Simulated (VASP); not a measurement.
**YPt2 under changes of volume**

One of the cells (18.583 Å³/atom); the others are scaled copies at fixed shape and fractional positions:

```
Pt Y
1.0
     0.00000    3.82013    3.82013
     3.82013    0.00000    3.82013
     3.82013    3.82013    0.00000
Pt Y
4 2
Cartesian
  2.8651 0.9550 2.8651
  2.8651 2.8651 0.9550
  0.9550 2.8651 2.8651
  0.9550 0.9550 0.9550
  5.7302 5.7302 5.7302
  3.8201 3.8201 3.8201
```

| Item | Value |
| --- | --- |
| Program | VASP 6.6.1 |
| Functional | PBE |
| Potentials or basis | VASP PAW PBE potentials, release 64 (Pt, Y_sv) |
| Cutoff | 520 eV |
| k mesh | 6 × 6 × 6 |
| Occupations | fermi-dirac, width 0.05 eV |
| Spin | no spin polarisation |

| volume (Å³/atom) | energy over the lowest point (meV/atom) | pressure (GPa) |
| --- | --- | --- |
| 17.125 | 109.60 | 21.2 |
| 17.490 | 67.37 | 15.9 |
| 17.854 | 36.44 | 11.2 |
| 18.583 | 3.78 | 3.3 |
| 18.947 | 0.00 | 0.0 |
| 19.312 | ? | ? |

What does the run at 19.312 Å³/atom give?

Energy over the lowest point 3.38 meV/atom; pressure -3.0 GPa.

Worked out: A Birch-Murnaghan fit of order 3 (a polynomial in V^(-2/3)) to the other rows has its minimum at 18.95 Å³/atom, just outside them, with B0 = V·E''(V) = 165 GPa and B' = 4.7. It gives 3.47 meV/atom at 19.312 Å³/atom, against the run's 3.38, and -dE/dV = -3.0 GPa, against -3.0.

Energies are extrapolated to zero smearing.

Timing: 6 timed runs behind this (PBE equation of state; inputs of 6 atoms) took 71 to 88 s of wall time each (median 77 s), on one MPI rank of Intel Xeon Platinum 8488C (Sapphire Rapids). Launch command: `mpirun -np 1 vasp_std > vasp.out`. The hosts were shared with other jobs, which can slow a run.
